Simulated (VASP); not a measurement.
# NaNiO2 (C2/m) in VASP: single point with PBEsol+U

Aim: the single point of NaNiO2 with PBEsol+U.

Everything below comes from runs of VASP 6.6.1. Logs are shortened: lines on timing, memory, paths and dates and some standing lists are left out, and cuts for length are marked.

## Step 1: The cell of the first run

The structure is monoclinic, space group C2/m (No. 12). Conventional cell: a = 5.342 Å, b = 2.851 Å, c = 5.601 Å, α = 90.00°, β = 110.77°, γ = 90.00°. Na (site symmetry 2/m) has 6 O at 2.33 to 2.36 Å and 6 Na at 2.85 to 3.03 Å and 6 Ni at 3.11 to 3.14 Å within 3.2 Å. Ni (site symmetry 2/m) has 6 O at 1.91 to 2.18 Å within 2.5 Å. O (site symmetry m) has 3 Ni at 1.91 to 2.18 Å and 3 Na at 2.33 to 2.36 Å and 1 O at 2.55 Å within 2.6 Å.

## Step 2: Single point, PBEsol+U, collinear spin, ferromagnetic start (strain zz of +0.005, then relaxed in part)

File INCAR:

```
PREC = Accurate
ENCUT = 520
EDIFF = 1E-6
ISMEAR = 0
SIGMA = 0.01
LREAL = False
LASPH = True
NELM = 150
ALGO = Normal
ISIF = 2
LWAVE = False
LCHARG = False
ISPIN = 2
MAGMOM = 0 1.17 0 0
LORBIT = 11
LMAXMIX = 4
LDAU = True
LDAUTYPE = 2
LDAUL = -1 2 -1
LDAUU = 0 6.2 0
LDAUJ = 0 0 0
LDAUPRINT = 1
GGA = PS
NBANDS = 26
```

File KPOINTS:

```
Automatic mesh
0
Gamma
  12 12 6
```

File POSCAR:

```
NaNiO2
1.0
    2.6711090118     -1.4257214488     -0.0061342311
    2.6711090118      1.4257214488     -0.0061342311
   -1.9741805741      0.0000000000      5.2418392279
Na Ni O
1 1 2
Direct
    0.5000000000      0.5000000000      0.5000000000
    0.0000000000      0.0000000000      0.0000000000
    0.2862475044      0.2862475044      0.8033111794
    0.7137524956      0.7137524956      0.1966888206
```

Potentials or basis: VASP PAW PBE potentials, release 64 (Na_pv, Ni, O).

Run with:

```console
$ cat potpaw_PBE.64/Na_pv/POTCAR potpaw_PBE.64/Ni/POTCAR potpaw_PBE.64/O/POTCAR > POTCAR
$ mpirun -np 1 vasp_std > vasp.out
```

OUTCAR:

```text
PREC = Accurate
   ENCUT = 520
   EDIFF = 1E-6
   ISMEAR = 0
   LREAL = False
   LASPH = True
   NELM = 150
   ISIF = 2
   ISPIN = 2
   LORBIT = 11
   GGA = PS

 ion  position               nearest neighbor table
   1  0.500  0.500  0.500-   3 2.33   3 2.33   4 2.33   4 2.33   3 2.36   4 2.36
   2  0.000  0.000  0.000-   4 1.91   4 1.91   3 1.91   3 1.91   3 2.18   4 2.18
   3  0.286  0.286  0.803-   2 1.91   2 1.91   2 2.18   1 2.33   1 2.33   1 2.36
   4  0.714  0.714  0.197-   2 1.91   2 1.91   2 2.18   1 2.33   1 2.33   1 2.36

  LATTYP: Found a base centered monoclinic cell.
 ALAT       =     5.3422321109
 B/A-ratio  =     0.5337549620
 C/A-ratio  =     1.0484893985
 COS(beta)  =    -0.3546002878

  Lattice vectors:

 A1 = (   2.6711090118,  -1.4257214488,  -0.0061342311)
 A2 = (   2.6711090118,   1.4257214488,  -0.0061342311)
 A3 = (  -1.9741805741,   0.0000000000,   5.2418392279)

Analysis of symmetry for initial positions (statically):
=====================================================================
 Subroutine PRICEL returns:
 Original cell was already a primitive cell.

 Routine SETGRP: Setting up the symmetry group for a
 base centered monoclinic supercell.

 Subroutine GETGRP returns: Found  4 space group operations
 (whereof  4 operations were pure point group operations)
 out of a pool of  4 trial point group operations.

The static configuration has the point symmetry C_2h.

Analysis of symmetry for dynamics (positions and initial velocities):
=====================================================================
 Subroutine PRICEL returns:
 Original cell was already a primitive cell.

 Routine SETGRP: Setting up the symmetry group for a
 base centered monoclinic supercell.

 Subroutine GETGRP returns: Found  4 space group operations
[... 186 lines left out ...]
  o =  0.4195  v =  0.0000  0.0000  0.0000  0.0000  0.0000 -0.5825 -0.8128  0.0000  0.0000  0.0000      0.0000  0.0000  0.0000  0.0000  0.0000  0.0000  0.0000  0.0000  0.0000  0.0000
  o =  0.6852  v = -0.5441 -0.8390  0.0000  0.0000  0.0000  0.0000  0.0000  0.0000  0.0000  0.0000      0.0000  0.0000  0.0000  0.0000  0.0000  0.0000  0.0000  0.0000  0.0000  0.0000
  o =  0.9837  v =  0.0000  0.0000  0.0000  0.0000  0.0000  0.0000  0.0000 -0.8151  0.4076  0.4117      0.0000  0.0000  0.0000  0.0000  0.0000  0.0000  0.0000  0.0000  0.0000  0.0000
  o =  0.9848  v =  0.0000  0.0000  0.7888 -0.4764 -0.3884  0.0000  0.0000  0.0000  0.0000  0.0000      0.0000  0.0000  0.0000  0.0000  0.0000  0.0000  0.0000  0.0000  0.0000  0.0000
  o =  0.9866  v =  0.0000  0.0000  0.0000  0.0000  0.0000 -0.8128  0.5825  0.0000  0.0000  0.0000      0.0000  0.0000  0.0000  0.0000  0.0000  0.0000  0.0000  0.0000  0.0000  0.0000
  o =  0.9886  v = -0.8390  0.5441  0.0000  0.0000  0.0000  0.0000  0.0000  0.0000  0.0000  0.0000      0.0000  0.0000  0.0000  0.0000  0.0000  0.0000  0.0000  0.0000  0.0000  0.0000
  o =  0.9943  v =  0.0000  0.0000  0.0000  0.0000  0.0000  0.0000  0.0000  0.5758  0.4921  0.6529      0.0000  0.0000  0.0000  0.0000  0.0000  0.0000  0.0000  0.0000  0.0000  0.0000
  o =  0.9965  v =  0.0000  0.0000  0.6121  0.5512  0.5670  0.0000  0.0000  0.0000  0.0000  0.0000      0.0000  0.0000  0.0000  0.0000  0.0000  0.0000  0.0000  0.0000  0.0000  0.0000
  o =  1.0366  v =  0.0000  0.0000 -0.0561 -0.6850  0.7264  0.0000  0.0000  0.0000  0.0000  0.0000      0.0000  0.0000  0.0000  0.0000  0.0000  0.0000  0.0000  0.0000  0.0000  0.0000

 number of electron      28.9999986 magnetization       1.0000053

 Free energy of the ion-electron system (eV)
  ---------------------------------------------------
  ext. energy  EPLUGINS =         0.00000000
  ---------------------------------------------------
  free energy    TOTEN  =       -19.99692928 eV

  energy without entropy =      -19.99692928  energy(sigma->0) =      -19.99692928

 E-fermi :   3.9790     XC(G=0): -11.4388

 val. band max:        3.8052882648   @ k =   0.0000   0.0000   0.5000
 cond. band min:       4.1691444521   @ k =  -0.1667   0.1667   0.5000
 fundamental gap:      0.3638561874
 Fermi energy:         3.9789628170

 spin component 1

 k-point     1 :       0.0000    0.0000    0.0000
  band No.  band energies     occupation
      1     -17.9344      1.00000
      2     -17.7720      1.00000
      3     -17.7678      1.00000
      4     -14.4866      1.00000
      5     -12.7666      1.00000
      6      -3.1245      1.00000
[... 1385 lines left out ...]
     25      23.3763      0.00000
     26      24.9127      0.00000

 [... further k-points ...]
[... 5 lines left out ...]
  --------------------------------------------------------------------------------------
  -------------------------------------------------------------------------------------
  Total       -1.2699811     -1.9123959     -1.1826825      0.0000000      0.0000000     -0.3207937
  in kB      -51.0086261    -76.8111374    -47.5022920      0.0000000      0.0000000    -12.8846373
  external PRESSURE =     -58.4406852 kB  Pullay stress =       0.0000000 kB

 VOLUME and BASIS-vectors are now :
 -----------------------------------------------------------------------------
  energy-cutoff  :      520.00
  volume of cell :       39.89
      direct lattice vectors                 reciprocal lattice vectors
     2.671109012 -1.425721449 -0.006134231     0.187350208 -0.350699641  0.070559803
     2.671109012  1.425721449 -0.006134231     0.187350208  0.350699641  0.070559803
    -1.974180574  0.000000000  5.241839228     0.000438491  0.000000000  0.190937878

 POSITION                                       TOTAL-FORCE (eV/Angst)
 -----------------------------------------------------------------------------------
      1.68402      0.00000      2.61479         0.000000      0.000000     -0.000000
      0.00000      0.00000      0.00000         0.000000     -0.000000     -0.000000
     -0.05668      0.00000      4.20732         0.157186     -0.000000      0.461262
      3.42472      0.00000      1.02225        -0.157186     -0.000000     -0.461262
 -----------------------------------------------------------------------------------
    total drift:                                0.000000     -0.000000      0.000000

  FREE ENERGIE OF THE ION-ELECTRON SYSTEM (eV)
  ---------------------------------------------------
  free  energy   TOTEN  =       -19.9969292760 eV

  energy  without entropy=      -19.9969292760  energy(sigma->0) =      -19.99692928

 total charge

# of ion       s       p       d       tot
------------------------------------------
    1        0.069   6.009   0.000   6.079
    2        0.427   0.602   8.259   9.288
    3        1.557   3.399   0.000   4.955
    4        1.557   3.399   0.000   4.955
--------------------------------------------------
tot          3.610  13.410   8.259  25.278

 magnetization (x)

# of ion       s       p       d       tot
------------------------------------------
    1        0.002   0.000   0.000   0.002
    2        0.011   0.007   1.091   1.109
    3        0.005  -0.048   0.000  -0.043
    4        0.005  -0.048   0.000  -0.043
--------------------------------------------------
tot          0.022  -0.088   1.091   1.025
```

OSZICAR:

```text
N       E                     dE             d eps       ncg     rms          rms(c)
DAV:   1     0.269825865035E+03    0.26983E+03   -0.13772E+04 25768   0.144E+03
DAV:   2     0.319046904271E+01   -0.26664E+03   -0.24204E+03 26560   0.368E+02
DAV:   3    -0.228609340952E+02   -0.26051E+02   -0.25452E+02 28408   0.119E+02
[... 15 lines left out ...]
DAV:  19    -0.199969001454E+02   -0.16383E-04   -0.56488E-05 29442   0.499E-02    0.100E-02
DAV:  20    -0.199969198009E+02   -0.19655E-04   -0.19454E-04 26472   0.892E-02    0.624E-03
DAV:  21    -0.199969268739E+02   -0.70730E-05   -0.91464E-05 27106   0.588E-02    0.398E-03
DAV:  22    -0.199969288927E+02   -0.20187E-05   -0.23729E-05 22372   0.302E-02    0.190E-03
DAV:  23    -0.199969292760E+02   -0.38329E-06   -0.29216E-06 19628   0.116E-02
   1 F= -.19996929E+02 E0= -.19996929E+02  d E =-.329828-136  mag=     1.0000
```

It took 12 min on 1 thread of Intel Xeon 8259CL, shared host; peak memory 0.47 GiB.

What came out:

- Free energy: -19.9969 eV
- Pressure: -5.8 GPa
- Largest force: 0.487 eV/Å
- Band gap on the k mesh: 0.36 eV (least direct gap 0.76 eV)
- Net moment: 1.00 μB per cell
- Site moments: Na +0.00; Ni +1.11; O -0.04 μB
- Valence electrons inside the program's atomic spheres: Na 6.08; Ni 9.29; O 4.96

Forces in eV/Å, atoms in the order of the input:
```
Na   0.000  0.000  0.000
Ni   0.000  0.000  0.000
O    0.157  0.000  0.461
O   -0.157  0.000 -0.461
```

Stress tensor (GPa, compression positive):
```
-5.10  0.00 -1.29
 0.00 -7.68  0.00
-1.29  0.00 -4.75
```

Eigenvalues of the final occupation matrices:
```tsv
site	spin	trace	eigenvalues
site 2 d	1	4.69	0.69 0.98 0.99 1.00 1.04
site 2 d	2	3.60	0.22 0.42 0.98 0.99 0.99
```

Caveat: the cell differs from its parent crystal (strain zz of +0.005, then relaxed in part); the cell stands under tension; the PAW data sets were made with another functional, which shifts forces and pressure a little; a cell with one magnetic atom can't hold antiferromagnetic order, which such compounds often take. The state reached can hang on the start; a lower one may exist.
